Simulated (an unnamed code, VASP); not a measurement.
# Cross-check of Be24H47 (V_H hop (2.3 A)) between VASP and the unnamed code

One calculation is typed for both programs; each brings its own data sets. How far apart do they land? The cell is taken from a series of runs on this material, whose earlier steps may have relaxed, scaled, displaced or heated it; both programs get it as it stands.

Main program and level: unnamed code; plane waves, with VASP 6.6.1 beside it; HSE06.

In doubt: a hybrid run on one k-point (step 3), which bears on gaps, levels and energies.

### 1. Set-up

The cell holds 71 atoms: 24 Be and 47 H. Cell: a = 11.555 Å, b = 8.530 Å, c = 9.625 Å, α = 78.8°, β = 46.4°, γ = 54.8°. It derives from BeH2 (BeH2 (Ibam)). Nearest the centre at fractional (0.441, 0.482, 0.260): H69 at 1.23 Å, Be14 at 1.54 Å, Be23 at 1.90 Å, H43 at 1.99 Å, H41 at 1.99 Å, H65 at 2.01 Å, H35 at 2.71 Å, H26 at 2.78 Å. The cell carries charge +1.

### 2. VASP: single point, HSE06

A single point takes one fixed geometry, so differences don't come from the geometry; what else differs is listed under the comparison.

Lines of VASP's logs that name or quote its potential files are left out.

The run reads the wave functions of an earlier VASP run, which isn't shown here.

INCAR reads:

```
SYSTEM = Be24H47
PREC = Accurate
ENCUT = 400
EDIFF = 1E-06
NELM = 100
ISMEAR = 0
SIGMA = 0.01
LREAL = Auto
ALGO = Normal
LHFCALC = .TRUE.
AEXX = 0.25
GGA = PE
HFSCREEN = 0.208
LASPH = .TRUE.
NELECT = 94
NBANDS = 96
PRECFOCK = Fast
LORBIT = 11
LWAVE = .FALSE.
LCHARG = .FALSE.
ISIF = 2
```

POSCAR reads:

```
Be24H47
1.0
    0.0000000000      8.7573595481      7.5377721599
    3.9933261508      0.0000000000      7.5377721599
    3.9933261508      8.7573595481      0.0000000000
Be H
24 47
Direct
    0.0097076527      0.6779883490      0.4277313410
    0.3858343979      0.8694690748      0.6063033452
    0.6166230338      0.1370967712      0.8809995240
    0.8720513442      0.3797588785      0.1233616638
    0.1217826748      0.6260136889      0.8854902279
    0.3766911903      0.8790402878      0.1352339476
    0.6249306731      0.1311663236      0.3766997987
    0.8707518824      0.3764447925      0.6290881946
    0.0249223776      0.4777462748      0.6398434253
    0.2783923164      0.7216697913      0.8876072947
    0.5246374545      0.9870940577      0.1433076880
    0.7815072052      0.2281223082      0.3878358264
    0.1389573622      0.3570982167      0.0214363642
    0.4294296551      0.6548934750      0.3085131472
    0.6413759809      0.8636414569      0.5240672776
    0.8766914085      0.1212563404      0.7880737525
    0.1119743865      0.8966534630      0.2151866126
    0.3621286495      0.1477488851      0.4699947966
    0.6092422592      0.3954275816      0.7223176367
    0.8555130447      0.6503062452      0.9731539830
    0.1950162500      0.7898319391      0.6301678330
    0.4669411106      0.0298380892      0.8698106447
    0.7196087368      0.2821647207      0.1139867482
    0.9847431061      0.5015619007      0.3420680721
    0.1665942876      0.9753749054      0.2629813024
    0.4111199673      0.2437797284      0.5072534720
    0.6593859810      0.5009310982      0.7464701457
    0.9100577266      0.7425049672      0.0060080630
    0.9948091850      0.8536055457      0.3970020722
    0.2669386892      0.0822606900      0.6388987656
    0.5055344097      0.3482417849      0.9039680426
    0.7511428831      0.5925908307      0.1475703550
    0.2457646639      0.6060816610      0.6745108501
    0.5032173762      0.8483094088      0.9220825904
    0.7476179528      0.1022820834      0.1644348757
    0.9952181693      0.3387710997      0.4143912413
    0.0986023922      0.7421446231      0.0034676245
    0.3446143921      0.0070744323      0.2537955418
    0.6068202916      0.2438174712      0.4909899963
    0.8484621543      0.4992221415      0.7403878960
    0.2131028014      0.7581984447      0.4719920054
    0.4690994353      0.0142578951      0.7207798716
    0.7043098982      0.2922256066      0.9742426251
    0.9635778251      0.5271417010      0.2084807018
    0.2139406988      0.2961282200      0.4676336011
    0.4625016771      0.5382828491      0.7169988838
    0.7090780423      0.8050261807      0.9698545078
    0.9734799554      0.0554837345      0.2062012395
    0.0282523448      0.4836497062      0.7853662971
    0.2889829649      0.7333316320      0.0257125893
    0.5374546741      0.9803121050      0.2830528866
    0.7832948080      0.2249528021      0.5371203137
    0.0261958082      0.9778649001      0.7906305100
    0.2717493913      0.2092275432      0.0427655022
    0.8174935742      0.7074433385      0.5065325729
    0.1461767594      0.5019600325      0.2603448545
    0.3942332829      0.7593683316      0.4822533613
    0.6391360798      0.0197846820      0.7641306119
    0.8985055562      0.2571921600      0.0076150760
    0.0006494168      0.6565894245      0.5842583689
    0.2467784934      0.8936699226      0.8177798557
    0.4877153719      0.1694976095      0.0948870326
    0.7518104836      0.4086176993      0.3361606081
    0.2448518456      0.4111250014      0.8484162222
    0.5017392239      0.6690336772      0.1169784852
    0.7414044983      0.9178466491      0.3497629235
    0.9826399877      0.1659574670      0.6059044900
    0.0865260451      0.2641546399      0.9883053910
    0.5310899359      0.4504086024      0.3000131533
    0.5972588361      0.7514396749      0.4954350155
    0.8291569876      0.0136738499      0.7629278662
```

KPOINTS reads:

```
Automatic mesh
0
Gamma
1 1 1
0 0 0
```

The projector-augmented-wave data sets are Be and H (PBE family, release 64).

On the command line:

```console
$ export OMP_NUM_THREADS=3
$ mpirun -np 1 vasp_gam
```

Numbers of over 12 decimals in the logs are rounded to 6 here.

The program printed:

```text
[banner, memory and clock lines left out]
running    1 mpi-ranks, on    1 nodes
[...]
Offloading initialized ...    1 GPUs detected
[...]
LDA part: xc-table for (Slater+PW92), standard interpolation
 found WAVECAR, reading the header
 POSCAR, INCAR and KPOINTS ok, starting setup
[...]
reading WAVECAR
 the WAVECAR file was read successfully
 initial charge from wavefunction
 entering main loop
       N       E                     dE             d eps       ncg     rms          rms(c)
DAV:   1    -0.279887147656E+03   -0.27989E+03   -0.19340E+00   208   0.523E+00    0.603E-01
DAV:   2    -0.279909696817E+03   -0.22549E-01   -0.80929E-02   240   0.664E-01    0.431E-01
DAV:   3    -0.279907191909E+03    0.25049E-02   -0.14028E-03   232   0.987E-02    0.262E-01
DAV:   4    -0.279906319630E+03    0.87228E-03   -0.10371E-03   232   0.783E-02    0.158E-01
[...]
DAV:  10    -0.279906157394E+03   -0.18467E-05   -0.60795E-07   120   0.221E-03    0.889E-03
DAV:  11    -0.279906158522E+03   -0.11283E-05   -0.17735E-07   120   0.124E-03    0.550E-03
DAV:  12    -0.279906159188E+03   -0.66599E-06   -0.68361E-08   120   0.781E-04
   1 F= -.27990616E+03 E0= -.27990616E+03  d E =-.309507E-11
```

From OUTCAR (step 2):

```text
 POSITION                                       TOTAL-FORCE (eV/Angst)
 -----------------------------------------------------------------------------------
      4.41550      3.83081      5.18370         0.036920      0.039096      0.100439
      5.89324      8.68851      9.46219         0.063281      0.027975      0.004439
      4.06559     13.11522      5.68137         0.010978      0.002920      0.008005
      2.00912      8.71719      9.43586        -0.024246     -0.006688      0.003928
      6.03593      8.82105      5.63672         0.001947     -0.000935      0.009134
      4.05033      4.48311      9.46542         0.028162     -0.004752     -0.003669
      2.02808      8.77164      5.69929         0.011430      0.007295      0.002390
      4.01542     13.13464      9.40108         0.006191      0.005404     -0.007348
      4.46290      5.82159      3.78900         0.037936      0.052189      0.012139
      6.42637     10.21108      7.53824         0.032827      0.011628      0.008420
      4.51406      5.84944     11.39509         0.053994      0.027405      0.009040
      2.45972     10.24036      7.61036         0.054127      0.028006     -0.000746
      1.51161      1.40463      3.73915        -0.071713      0.019827     -0.005806
      3.84720      6.46243      8.17338        -0.049483     -0.058775     -0.158134
[...]
-----------------------------------------------------------------------------------
    total drift:                                0.002350     -0.003739      0.001103

  FREE ENERGIE OF THE ION-ELECTRON SYSTEM (eV)
  ---------------------------------------------------
  free  energy   TOTEN  =      -279.9061591880 eV

  energy  without entropy=     -279.9061591880  energy(sigma->0) =     -279.90615919

[... 1 further part left out ...]
```

The run ends at a pressure of -1.47 GPa, with forces up to 0.18 eV/Å.

(Continued in part 2 of 2.)

[Lines on the potential files, build, host, timing and source positions are cut from VASP's logs without a mark.]

[Logs are printed without paths, hosts, clocks, repeated set-up lines and the standing remarks that a program may print on its own settings, such as how far it seeks lower states.]

[Hosts, paths, dates, database ids (printed as entryN), source tags and the programs' standing remarks are cut or masked in the printed files.]

[VASP runs that did not converge can be left out without a line of their own.]
